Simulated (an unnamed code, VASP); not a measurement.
# InSe: VASP beside the unnamed code

Wanted: the spread between two codes on one cell, functional and k mesh. The cell is taken from a series of runs on this material, whose earlier steps may have relaxed, scaled, displaced or heated it; both programs get it as it stands.

Program: the unnamed code. Level of theory: plane waves, with VASP 6.6.1 beside it; PBE with D3(BJ) and PBE with D4. Results are calculated unless marked as measured.

**1. Starting point**

It takes space group R3m (No. 160, trigonal). Conventional cell: a = 4.000 Å, b = 4.000 Å, c = 25.320 Å, α = 90.00°, β = 90.00°, γ = 120.00°. Nearest to In lie 3 Se at 2.64 Å and 1 In at 2.82 Å. In has 3 Se at 2.63 Å and 1 In at 2.82 Å nearest. Nearest to Se lie 3 In at 2.64 Å. Nearest to Se lie 3 In at 2.63 Å. Farther neighbours and most contacts between anions are not listed.

As a file:

```cif
data_structure
_symmetry_space_group_name_H-M 'R3m:H'
_symmetry_Int_Tables_number 160
_cell_length_a 4.0000
_cell_length_b 4.0000
_cell_length_c 25.3200
_cell_angle_alpha 90.000
_cell_angle_beta 90.000
_cell_angle_gamma 120.000
_cell_volume 350.84
loop_
_atom_site_label
_atom_site_type_symbol
_atom_site_symmetry_multiplicity
_atom_site_Wyckoff_symbol
_atom_site_fract_x
_atom_site_fract_y
_atom_site_fract_z
_atom_site_occupancy
In1 In 3 a 0.00000 0.00000 0.00000 1
In2 In 3 a 0.66667 0.33333 0.22193 1
Se1 Se 3 a 0.33333 0.66667 0.05017 1
Se2 Se 3 a 0.00000 0.00000 0.17190 1
```

**2. VASP: relaxation of cell and atoms, PBE with D3(BJ)**

The relaxed volume is the usual yardstick between codes: in a stiff, nearly cubic crystal its relative difference is about their pressure difference at one cell divided by the bulk modulus.

Lines of VASP's logs that name or quote its potential files are left out.

INCAR

```
SYSTEM = InSe
PREC = Accurate
ENCUT = 500
EDIFF = 1E-07
NELM = 120
ISMEAR = 0
SIGMA = 0.02
LREAL = .FALSE.
ALGO = Normal
GGA = PE
IVDW = 12
NBANDS = 25
LORBIT = 11
LWAVE = .FALSE.
LCHARG = .FALSE.
ISIF = 3
IBRION = 2
NSW = 80
EDIFFG = -0.005
LASPH = .TRUE.
GGA_COMPAT = .FALSE.
NELMIN = 4
EFERMI = MIDGAP
KPAR = 2
```

POSCAR

```
InSe
1.0
    2.0000000000      1.1547010000      8.4400000000
   -2.0000000000      1.1547010000      8.4400000000
    0.0000000000     -2.3094010000      8.4400000000
In Se
2 2
Direct
    0.0000000000      0.0000000000      0.0000000000
    0.1113999839      0.1113999839      0.1114000322
    0.6164999110      0.6164999110      0.6165001780
    0.8280998805      0.8280998805      0.8281002391
```

KPOINTS

```
Automatic mesh
0
Gamma
9 9 9
0 0 0
```

PAW data sets: In_d and Se (PBE family, release 64).

Run with:

```
> mpirun -np 2 vasp_std
```

Numbers of over 12 decimals in the logs are rounded to 6 here.

What it wrote:

```text
[banner, memory and clock lines left out]
running    2 mpi-ranks, on    1 nodes
 distrk:  each k-point on    1 cores,    2 groups
 distr:  one band on    1 cores,    1 groups

 POSCAR found type information on POSCAR InSe
 POSCAR found :  2 types and       4 ions
 LDA part: xc-table for (Slater+PW92), standard interpolation
 POSCAR, INCAR and KPOINTS ok, starting setup
 FFT: planning ... GRIDC
 FFT: planning ... GRID_SOFT
 FFT: planning ... GRID
 WAVECAR not read
 entering main loop
       N       E                     dE             d eps       ncg     rms          rms(c)
DAV:   1     0.330799497345E+03    0.33080E+03   -0.17139E+04  4250   0.162E+03
DAV:   2     0.239797609189E+02   -0.30682E+03   -0.30054E+03  4327   0.397E+02
DAV:   3    -0.129933131735E+02   -0.36973E+02   -0.36326E+02  5503   0.149E+02
DAV:   4    -0.145170101626E+02   -0.15237E+01   -0.15205E+01  4808   0.324E+01
DAV:   5    -0.145842292301E+02   -0.67219E-01   -0.67206E-01  6833   0.643E+00    0.664E+00
DAV:   6    -0.141516220914E+02    0.43261E+00   -0.96722E-01  5749   0.159E+01    0.410E+00
DAV:   7    -0.141371406900E+02    0.14481E-01   -0.38859E-01  5886   0.444E+00    0.122E+00
DAV:   8    -0.141361937538E+02    0.94694E-03   -0.33532E-02  6338   0.211E+00    0.588E-01
DAV:   9    -0.141374403704E+02   -0.12466E-02   -0.60557E-03  5278   0.604E-01    0.160E-01
DAV:  10    -0.141374724145E+02   -0.32044E-04   -0.35407E-04  5866   0.145E-01    0.810E-02
DAV:  11    -0.141375975011E+02   -0.12509E-03   -0.20415E-04  5118   0.115E-01    0.259E-02
DAV:  12    -0.141375932108E+02    0.42903E-05   -0.16969E-05  6653   0.434E-02    0.147E-02
DAV:  13    -0.141375971124E+02   -0.39015E-05   -0.72341E-06  5221   0.165E-02    0.785E-03
DAV:  14    -0.141375980130E+02   -0.90066E-06   -0.24922E-06  4565   0.154E-02    0.241E-03
DAV:  15    -0.141375981199E+02   -0.10691E-06   -0.19773E-07  4705   0.322E-03    0.587E-04
DAV:  16    -0.141375981029E+02    0.16985E-07   -0.39532E-08  3060   0.130E-03
   1 F= -.15335849E+02 E0= -.15335849E+02  d E =-.153358E+02
[... from here on, the cycles between the ionic steps are left out ...]
   2 F= -.15346418E+02 E0= -.15346418E+02  d E =-.105691E-01
   3 F= -.15351242E+02 E0= -.15351242E+02  d E =-.153934E-01
   7 F= -.15353280E+02 E0= -.15353280E+02  d E =-.128056E-02
   8 F= -.15354200E+02 E0= -.15354200E+02  d E =-.220046E-02
   9 F= -.15354277E+02 E0= -.15354277E+02  d E =-.227692E-02
  10 F= -.15354308E+02 E0= -.15354308E+02  d E =-.317558E-04
  11 F= -.15354495E+02 E0= -.15354495E+02  d E =-.218253E-03
  12 F= -.15354380E+02 E0= -.15354380E+02  d E =0.114979E-03
  13 F= -.15354574E+02 E0= -.15354574E+02  d E =-.786426E-04
  14 F= -.15354575E+02 E0= -.15354575E+02  d E =-.795591E-04
  15 F= -.15354574E+02 E0= -.15354574E+02  d E =-.795187E-04
 curvature:  -1.04 expect dE=-0.444E-05 dE for cont linesearch -0.150E-08
 trial: gam= 0.04049 g(F)=  0.335E-05 g(S)=  0.894E-06 ort = 0.766E-06 (trialstep = 0.244E+01)
 search vector abs. value=  0.498E-05
 bond charge predicted
       N       E                     dE             d eps       ncg     rms          rms(c)
DAV:   1    -0.141557193046E+02    0.54142E-06   -0.34016E-03  4418   0.342E-01    0.302E-02
DAV:   2    -0.141557162355E+02    0.30691E-05   -0.15515E-04  6592   0.126E-01    0.158E-02
DAV:   3    -0.141557110728E+02    0.51628E-05   -0.85688E-06  5158   0.249E-02    0.828E-03
DAV:   4    -0.141557094389E+02    0.16339E-05   -0.27128E-06  5943   0.185E-02    0.272E-03
DAV:   5    -0.141557094254E+02    0.13535E-07   -0.61216E-07  5371   0.623E-03
  16 F= -.15354577E+02 E0= -.15354577E+02  d E =-.264968E-05
 trial-energy change:   -0.000003  1 .order   -0.000003   -0.000010    0.000004
 step:   1.7187(harm=  1.7187)  dis= 0.00056  next Energy=   -15.354578 (dE=-0.368E-05)
 reached required accuracy - stopping structural energy minimisation
```

From OUTCAR (step 2):

```text
ion  position               nearest neighbor table
   1  0.000  0.000  0.000-   3 2.64   3 2.64   3 2.64   2 2.82
   2  0.111  0.111  0.111-   4 2.63   4 2.63   4 2.63   1 2.82
   3  0.616  0.616  0.617-   1 2.64   1 2.64   1 2.64
   4  0.828  0.828  0.828-   2 2.63   2 2.63   2 2.63

  LATTYP: Found a trigonal (rhomboedric) cell.
 ALAT       =     8.7502533906
 COS(alpha) =     0.8955162373

 Subroutine GETGRP returns: Found  6 space group operations
 (whereof  6 operations were pure point group operations)

The static configuration has the point symmetry C_3v.

 Found     85 irreducible k-points:

   k-points           NKPTS =     85   k-points in BZ     NKDIM =     85   number of bands    NBANDS=     25

   dimension x,y,z NGX =    64 NGY =   64 NGZ =   64
   dimension x,y,z NGXF=   128 NGYF=  128 NGZF=  128

   ENCUT  =  500.0 eV  36.75 Ry    6.06 a.u.  15.95 15.95 15.95*2*pi/ulx,y,z

   NELECT =      38.0000    total number of electrons

 k-points in reciprocal lattice and weights: Automatic mesh
   0.00000000  0.00000000  0.00000000       0.001
   0.11111111  0.00000000  0.00000000       0.008
   0.22222222  0.00000000 -0.00000000       0.008
   0.33333333  0.00000000 -0.00000000       0.008
   0.44444444  0.00000000 -0.00000000       0.008
   0.11111111  0.11111111  0.00000000       0.008
   0.22222222  0.11111111 -0.00000000       0.016
   0.33333333  0.11111111 -0.00000000       0.016
   0.44444444  0.11111111  0.00000000       0.016
[...]
0.44444444  0.44444444  0.44444444       0.003
  -0.44444444  0.44444444  0.44444444       0.008

 Edisp (eV)   -1.19885

 average (electrostatic) potential at core
       1 -97.1791       2 -97.1794       3 -54.0776       4 -54.0808

 E-fermi :   4.3008

 k-point     1 :       0.0000    0.0000    0.0000
  band No.  band energies     occupation
    ...
     15       2.5338      2.00000
     16       2.7508      2.00000
     17       2.7508      2.00000
     18       2.8946      2.00000
     19       2.8946      2.00000
     20       5.8239      0.00000
     21       6.1421      0.00000
     22       8.3740      0.00000
     23       8.3740      0.00000
     24       9.2222      0.00000
    ...

 k-point     2 :       0.1111    0.0000    0.0000
  band No.  band energies     occupation
    ...
     15       1.9208      2.00000
     16       2.5107      2.00000
     17       2.5954      2.00000
     18       2.7722      2.00000
     19       2.9794      2.00000
     20       6.0485      0.00000
     21       6.7188      0.00000
     22       7.7682      0.00000
     23       8.4866      0.00000
     24       8.9739      0.00000
    ...

 k-point     3 :       0.2222    0.0000   -0.0000
  band No.  band energies     occupation
    ...
     15       0.8571      2.00000
     16       2.2283      2.00000
     17       2.2643      2.00000
     18       2.4679      2.00000
     19       3.0982      2.00000
     20       6.1385      0.00000
     21       6.3684      0.00000
     22       8.0668      0.00000
     23       8.3145      0.00000
     24       8.6828      0.00000
    ...

 Edisp (eV)   -1.19887

  Total      -0.00561    -0.00561    -0.00456     0.00000    -0.00000     0.00000
  in kB      -0.07675    -0.07675    -0.06228     0.00000    -0.00000     0.00000
  external pressure =       -0.07 kB  Pullay stress =        0.00 kB

  energy-cutoff  :      500.00
  volume of cell :      117.18
      direct lattice vectors                 reciprocal lattice vectors
     2.018818038  1.165565601  8.299829224     0.247669671  0.142992135  0.040161463
    -2.018818038  1.165565601  8.299829224    -0.247669671  0.142992135  0.040161463
     0.000000000 -2.331130209  8.299829226     0.000000000 -0.285984270  0.040161480

 POSITION                                       TOTAL-FORCE (eV/Angst)
 -----------------------------------------------------------------------------------
      0.00000      0.00000     24.88937        -0.000000     -0.000000     -0.001035
      0.00000     -0.00000      2.78316         0.000000      0.000000      0.002326
      0.00000     -0.00000     15.30343         0.000000      0.000000      0.002403
      0.00000     -0.00000     20.66713        -0.000000     -0.000000     -0.003694
 -----------------------------------------------------------------------------------
    total drift:                                0.000000      0.000525     -0.000611

  FREE ENERGIE OF THE ION-ELECTRON SYSTEM (eV)
  ---------------------------------------------------
  free  energy   TOTEN  =       -15.3545771358 eV

  energy  without entropy=      -15.3545771358  energy(sigma->0) =      -15.35457714

 reached required accuracy - stopping structural energy minimisation

 total charge
# of ion       s       p       d       tot
------------------------------------------
    1        0.861   0.654   9.882  11.396
    2        0.861   0.656   9.882  11.398
    3        1.475   2.328   0.022   3.825
    4        1.474   2.329   0.023   3.826
--------------------------------------------------
tot          4.670   5.967  19.809  30.446

[... 3 further parts left out ...]
```

CONTCAR:

```
InSe
   1.00000000000000
     2.0188180383590062    1.1655656006945221    8.2998292237345357
    -2.0188180383590062    1.1655656006945221    8.2998292237345357
     0.0000000000000000   -2.3311302086989403    8.2998292260428759
  In              Se
     2     2
Direct
     0.9995938003580483    0.9995938003580483    0.9995938003564235
     0.1117757941095184    0.1117757941095184    0.1117758424112142
     0.6146080331130663    0.6146080331130663    0.6146083001131162
     0.8300221478193632    0.8300221478193632    0.8300225064192539
```

The run keeps the 6 symmetry operations of its start, so it cannot find a distortion of lower symmetry.

**3. The unnamed code: relaxation of cell and atoms, PBE with D3(BJ)**

The unnamed code runs on its default PAW (the set named soft_2) files.

The same cell, functional, mesh and smearing now go to the unnamed code, which takes its cutoff from its data sets.

input.yaml

```yaml
crystal:
  lattice:
    - [2.0, 1.1547005384, 8.44]
    - [-2.0, 1.1547005384, 8.44]
    - [0.0, -2.3094010768, 8.44]
  atoms:
    - { symbol: In, position: [0.0, 0.0, 0.0] }
    - { symbol: In, position: [0.1114, 0.1114, 0.1114] }
    - { symbol: Se, position: [0.6165, 0.6165, 0.6165] }
    - { symbol: Se, position: [0.8281, 0.8281, 0.8281] }
kpoints:
  mp_grid: { grid: [9, 9, 9] }
hamiltonian:
  xc: pbe
  dispersion: d3bj
scf:
  occupations: { method: gaussian, width: 0.02 }
output:
  forces: true
  stress: true
  eigenvalues: true
relax:
  adjacent_minimum: "off"
  f_tol: 0.005
  max_steps: 60
  cell: { stress_tol: 0.03 }
```

Run with:

```
> dft run input.yaml --threads 2 --pin off --max-ram 5120MiB --backend cpu --events-out ev --progress --plain --runs-dir out
```

What it wrote:

```text
basis.fft_grid_basis auto: the FFT boxes are laid along the combinations [[1, 0, -1], [0, 1, -1], [0, 0, 1]] of the cell's own vectors, 4.000, 4.000 and 8.750 Å long. The dense box has 27×27×60 points. Along the cell's own vectors, as sized, it would have 60×60×60, 4.94 times as many. Of the 6 symmetry operations that the crystal satisfies within crystal.symmetry.tolerance (time reversal apart; of a slab, those that  [...]
Engine: dft, x86_64-unknown-linux-gnu
Pseudopotentials: kind: paw
Pseudopotential: In, paw, valence charge 13, recommended cutoff 420 eV (normal), In.paw
Pseudopotential: Se, paw, valence charge 16, recommended cutoff 420 eV (normal), Se.paw
Functional definition: PBE
  parameter kappa = 0.804
  parameter beta = 0.066725
  exchange = pbe_x(kappa = kappa, mu = beta*pi^2/3)
  correlation = pbe_c(beta = beta)
Crystal: 4 atoms, lattice volume = 116.948 Å³
Basis set: ecut = 420 eV, 2309 PW (Γ), FFT grids on a1−a3, a2−a3, a3, exchange–correlation on 54×54×120 points (8 copies of the dense FFT grid, shifted against one another)
Bands: 35, of which v1, the nominal top of the filled ones, is band 29 counted from 1 (28 counted from 0)
Symmetry: 6 space group operations
Space group: R3m (ITA 160), of the structure as read, at distance tolerance 4.9e-5 Å
k-points: 85 of 729 (time reversal used)
Non-local potential: In, projectors of the file, l = 0: 2, l = 1: 2, l = 2: 2, l = 3: 2
Non-local potential: Se, projectors of the file, l = 0: 2, l = 1: 2, l = 2: 3, l = 3: 1
PAW form: soft (Blöchl's): semilocal exchange-correlation on the pseudo side does not see the compensation charge
PAW one-centre angular grid: In, 590 points (default); XC on 64 Gauss nodes
PAW one-centre angular grid: Se, 590 points (default); XC on 64 Gauss nodes
Initial density: superposition of atomic densities (neutral atoms: chi_scale 0, normalization atom), corrected by the library's trained network
Initial wavefunctions: pseudopotential atomic-orbital guess
Functional: x = pbe(κ = 0.804, μ = 0.219515), c = pbe(β = 0.066725)
SCF iter   1: F=—  HF=-22137.069868 eV  |F-HF|=—  |Δ(HF+E_count)|=         —  Δρ=1.73e-3  dr2=1.08e-2  ethr=1.77e-3  ⟨swp⟩=7.0  Hψ=12365  notcnv=0
preconditioner: auto → Resta (q_TF=auto, 2.427 Å⁻¹)  ε∞=3.3  [insulator: Δε(μ)=0.633 eV  Ē_g=13.995 eV  σ=0.020 eV  W_gap=1.00  n_scr=30 (ndim 8)  ℏωp=21.2 eV  f_vac=0.086  D(μ)=0.00/eV (n_scr^D=0)  ε∞_Penn≈3.3]
SCF iter   2: F=—  HF=-22137.065644 eV  |F-HF|=—  |Δ(HF+E_count)|=   4.22e-3  Δρ=7.90e-4  dr2=6.27e-4  ethr=1.86e-5  ⟨swp⟩=2.3  Hψ=5721  notcnv=0  defer=96
SCF iter   3: F=—  HF=-22137.065664 eV  |F-HF|=—  |Δ(HF+E_count)|=   2.04e-5  Δρ=3.87e-4  dr2=1.64e-4  ethr=1.08e-6  ⟨swp⟩=2.0  Hψ=4390  notcnv=0  defer=96
SCF iter   4: F=—  HF=-22137.065758 eV  |F-HF|=—  |Δ(HF+E_count)|=   9.42e-5  Δρ=1.04e-4  dr2=1.53e-5  ethr=2.82e-7  ⟨swp⟩=2.1  Hψ=3743  notcnv=0  defer=96
SCF iter   5: F=—  HF=-22137.065760 eV  |F-HF|=—  |Δ(HF+E_count)|=   1.06e-6  Δρ=2.62e-5  dr2=1.68e-6  ethr=2.63e-8  ⟨swp⟩=2.0  Hψ=5344  notcnv=0  defer=96
SCF iter   6: F=—  HF=-22137.065761 eV  |F-HF|=—  |Δ(HF+E_count)|=   1.09e-6  Δρ=8.95e-6  dr2=1.30e-7  ethr=2.90e-9  ⟨swp⟩=2.0  Hψ=5344  notcnv=0  defer=96
SCF iter   7: F=-22137.065761 eV  HF=-22137.065761 eV  |F-HF|=6.26e-9  |Δ(HF+E_count)|=   2.07e-7  Δρ=2.01e-6  dr2=5.51e-9  ethr=1.72e-10  ⟨swp⟩=8.3  Hψ=10972  notcnv=0
SCF 1 converged in 7 iterations: F = -22137.065761 eV  dr2 = 5.51e-9
  greatest PAW one-centre occupation: 1.000 electrons in one spin orbital (limit 2), on the Se atom at site 3 (counted from 0), in its partial waves of l = 2
relax step   1: F+E_penalty+E_count = -22137.06576085 eV  Δ(F+E_penalty+E_count) = +0.000e0 eV  max|allowed force component| = 3.708e-1 eV/Å  Δτ_max = 0.0000 Å  P = +0.966 GPa  Ω = 116.948 Å³  (7 SCF iters, dr2 threshold 1.00e-7 eV, accepted)
[...]
relax step   5: F+E_penalty+E_count = -22137.08318125 eV  Δ(F+E_penalty+E_count) = -8.425e-5 eV  max|allowed force component| = 6.944e-3 eV/Å  Δτ_max = 0.0023 Å  P = -0.011 GPa  Ω = 117.306 Å³  energy of the carried Pulay correction = -6.717e-5 eV  (6 SCF iters, dr2 threshold 3.26e-8 eV, accepted)
[...]
relax step   6: F+E_penalty+E_count = -22137.08323134 eV  Δ(F+E_penalty+E_count) = -5.008e-5 eV  max|allowed force component| = 2.783e-4 eV/Å  Δτ_max = 0.0024 Å  P = -0.000 GPa  Ω = 117.186 Å³  energy of the carried Pulay correction = -4.468e-5 eV  (6 SCF iters, dr2 threshold 3.01e-9 eV, accepted)
[...]
relax step   7: F+E_penalty+E_count = -22137.08328087 eV  Δ(F+E_penalty+E_count) = -4.953e-5 eV  max|allowed force component| = 2.710e-4 eV/Å  Δτ_max = 0.0000 Å  P = -0.001 GPa  Ω = 117.186 Å³  stress off target by 2.07e-3 GPa  SCF on the basis re-selected at this cell (its energy is not comparable with the rows above)  (8 SCF iters)
basis re-selected at this cell: Δ(F+E_penalty+E_count) = -4.953e-5 eV, ΔP = -0.001 GPa vs the last step (what re-selecting the basis moved, of the pressure what is left beyond the Pulay correction that the steps carried, after the strain that the cell walked since its last selection, with what the two solves' SCF thresholds leave and, on support functions, any second-order correction that the steps lacked; it is no m [...]
SCF converged after 8 iterations
Free energy (F): -22137.083281 eV
Harris-Foulkes:  -22137.083281 eV  (|F-HF|=2.18e-11)
Internal energy: -22137.083281 eV  (E = F + TS)
E sigma→0 (E₀):  -22137.083281 eV
Fermi energy:    7.476224 eV
--- Per-component energies (eV) ---
  E_band       = -912.678299
  E_kinetic    = 722.365930
  E_local      = -7874.588808  (includes V_loc(G=0)·N_el)
  E_nonlocal   = -457.054138
  E_hartree    = 3630.096323
  E_xc         = -638.642381
  E_vxc        = -394.388809  (∫ρ·V_xc dr)
  E_paw        = -12132.681345  (= ΣΔE_a)
  E_vpaw       = -169.204067  (= ΣTr[D̂ρ^β])
  E_aug_tail   = -0.001157  (compensation charges beyond the density's cutoff)
  E_ewald      = -5385.378677
  E_disp       = -1.199027  (pairwise vdW)
  E_smearing   = -0.000000  (= −TS)
  E_closure    = -0.000000  (closes the sum)
  Σ components = -22137.083281   (vs F -22137.083281, Δ=0.00e0)
--- Forces (eV/Å), atoms counted from 1 ---
  atom   1  In    -0.00000000     0.00000000    -0.00025828
  atom   2  In     0.00000000     0.00000000     0.00027099
  atom   3  Se    -0.00000000    -0.00000000    -0.00021624
  atom   4  Se    -0.00000000    -0.00000000     0.00020355
  max |Σ_I F_I| component: 1.37e-8 eV/Å
--- Stress (GPa, compression-positive) ---
       -0.002072       0.000000       0.000000
        0.000000      -0.002072       0.000000
        0.000000       0.000000       0.000037
  P = ⅓ Tr σ = -0.0014 GPa (-0.014 kbar)
--- Band table (eV; the first three rows and the last of 85) ---
  k-point 0: bands = [... 25 lower, 5.9238, 5.9238, 6.0652, 6.0652, 9.0006, 9.3214, 11.5508, 11.5508, ... 2 higher]
  k-point 1: bands = [... 25 lower, 5.6820, 5.7685, 5.9426, 6.1536, 9.2270, 9.8976, 10.9446, 11.6634, ... 2 higher]
  k-point 2: bands = [... 25 lower, 5.3975, 5.4375, 5.6378, 6.2717, 9.3190, 9.5459, 11.2470, 11.4952, ... 2 higher]
  k-point 84: bands = [... 25 lower, 5.3582, 5.6958, 6.0258, 7.2109, 8.3999, 9.8957, 11.0070, 11.5582, ... 2 higher]
--- Relaxed structure (6 steps of the walk, 5 accepted, 1 SCFs on fresh bases) ---
  F+E_penalty+E_count = -22137.08328087 eV   max|allowed force component| = 2.710e-4 eV/Å   (the final SCF, on the basis selected at the relaxed cell)
  cell:  # Å, volume = 117.1862 Å³
    - [2.018680, 1.165486, 8.301389]
    - [-2.018680, 1.165486, 8.301389]
    - [0, -2.330971, 8.301389]
  atoms:
    - { symbol: In, position: [-0.00039573, -0.00039573, -0.00039573] }
    - { symbol: In, position: [0.111769, 0.111769, 0.111769] }
    - { symbol: Se, position: [0.614719, 0.614719, 0.614719] }
    - { symbol: Se, position: [0.829908, 0.829908, 0.829908] }
```

It took 1.8 min on 2 threads of Intel Xeon at 2.30GHz, shared host; peak memory 0.64 GiB.

**4. Side by side**

Known differences besides the potentials themselves: the data sets hold 58 valence electrons in the unnamed code (on its default PAW (the set named soft_2) files) and 38 in VASP; the cutoff is 420 eV in the unnamed code and 500 eV in VASP; the unnamed code adds a Pulay correction to the stress that steers its cell, VASP none. Total energies have different zeros and are not compared.

Compared:

```tsv
quantity	unnamed code	VASP	difference
volume (Å³)	117.19	117.18	+0.01 %
edge a after relaxation, in the typed setting (Å)	8.622	8.621	+0.02 %
```

(Continued in part 2 of 2.)

[Lines on the potential files, build, host, timing and source positions are cut from VASP's logs without a mark.]

[Logs are printed without paths, hosts, clocks, repeated set-up lines and the standing remarks that a program may print on its own settings, such as how far it seeks lower states.]

[Hosts, paths, dates, database ids (printed as entryN), source tags and the programs' standing remarks are cut or masked in the printed files.]

[VASP runs that did not converge can be left out without a line of their own.]
